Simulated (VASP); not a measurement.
# Re, RPA pressure from two volumes: which settings are enough?

Re, Fm-3m (no. 225), 1 atom in the cell. PBE, RPA total energies; PAW potentials Re_sv_GW (PBE set). VASP 6.6.1.

Wanted: pressure from correlation alone within 0.3 GPa.

Long-wave limit: left out; k mesh of the exchange step: 8 × 8 × 8; Volumes (share of the given one): 0.97, 1.03.

## k mesh of the correlation step

| k mesh of the correlation step | Pressure from correlation alone (GPa) | Time (s) |
|---|---|---|
| 2x2x2 | 15.66 | 242 |
| 3x3x3 | 14.20 | 265 |
| 4x4x4 | 13.15 | 388 |
| 6x6x6 (reference) | 12.54 | 1069 |

Chosen: 6x6x6; the next looser run is off by more than the tolerance, so convergence isn't shown beyond this value.

## The input

INCAR.step1:
```
  ISMEAR = 0
  SIGMA = 0.1
  EDIFF = 1E-8
  PREC = Accurate
  LASPH = True
  LREAL = False
  LCHARG = False
  ENCUT = 400
  GGA = PE
  LWAVE = True
  ALGO = Normal
  KPAR = 4
```

INCAR.step2, as INCAR.step1 but for:
```
- LWAVE = True
- ALGO = Normal
+ ALGO = Eigenval
+ NELM = 1
+ LWAVE = False
+ PRECFOCK = Fast
+ LHFCALC = True
+ AEXX = 1.0
+ ALDAC = 0.0
+ AGGAC = 0.0
```

INCAR.step3:
```
  ISMEAR = 0
  SIGMA = 0.1
  EDIFF = 1E-8
  PREC = Accurate
  LASPH = True
  LREAL = False
  LCHARG = False
  ENCUT = 400
  GGA = PE
  ALGO = ACFDT
  NOMEGA = 16
  LWAVE = False
  PRECFOCK = Fast
```

KPOINTS.step1:
```
k-points
0
Gamma
  8 8 8
```

KPOINTS.step3:
```
Automatic mesh
0
Gamma
  6 6 6
  0 0 0
```

POSCAR.step1:
```
Re
1.0
    0.0000000000      1.9550491410      1.9550491410
    1.9550491410      0.0000000000      1.9550491410
    1.9550491410      1.9550491410      0.0000000000
Re
1
Direct
    0.0000000000      0.0000000000      0.0000000000
```

POSCAR.step4:
```
Re
1.0
    0.0000000000      1.9945557272      1.9945557272
    1.9945557272      0.0000000000      1.9945557272
    1.9945557272      1.9945557272      0.0000000000
Re
1
Direct
    0.0000000000      0.0000000000      0.0000000000
```

Commands (each step's output is kept before the next begins):
```
cat potpaw_PBE.64/Re_sv_GW/POTCAR > POTCAR
cp INCAR.step1 INCAR
cp KPOINTS.step1 KPOINTS
cp POSCAR.step1 POSCAR
mpirun -np 4 vasp_std > vasp.out
cp INCAR.step2 INCAR
mpirun -np 4 vasp_std > vasp.out
rm WAVECAR CHG
cp INCAR.step3 INCAR
cp KPOINTS.step3 KPOINTS
mpirun -np 4 vasp_std > vasp.out
rm WAVECAR CHG
cp INCAR.step1 INCAR
cp KPOINTS.step1 KPOINTS
cp POSCAR.step4 POSCAR
mpirun -np 4 vasp_std > vasp.out
cp INCAR.step2 INCAR
mpirun -np 4 vasp_std > vasp.out
rm WAVECAR CHG
cp INCAR.step3 INCAR
cp KPOINTS.step3 KPOINTS
mpirun -np 4 vasp_std > vasp.out
```

The chosen input took VASP 6.6.1 1069 s on 4 cores (Intel Xeon Platinum 8488C (Sapphire Rapids)), a shared host.
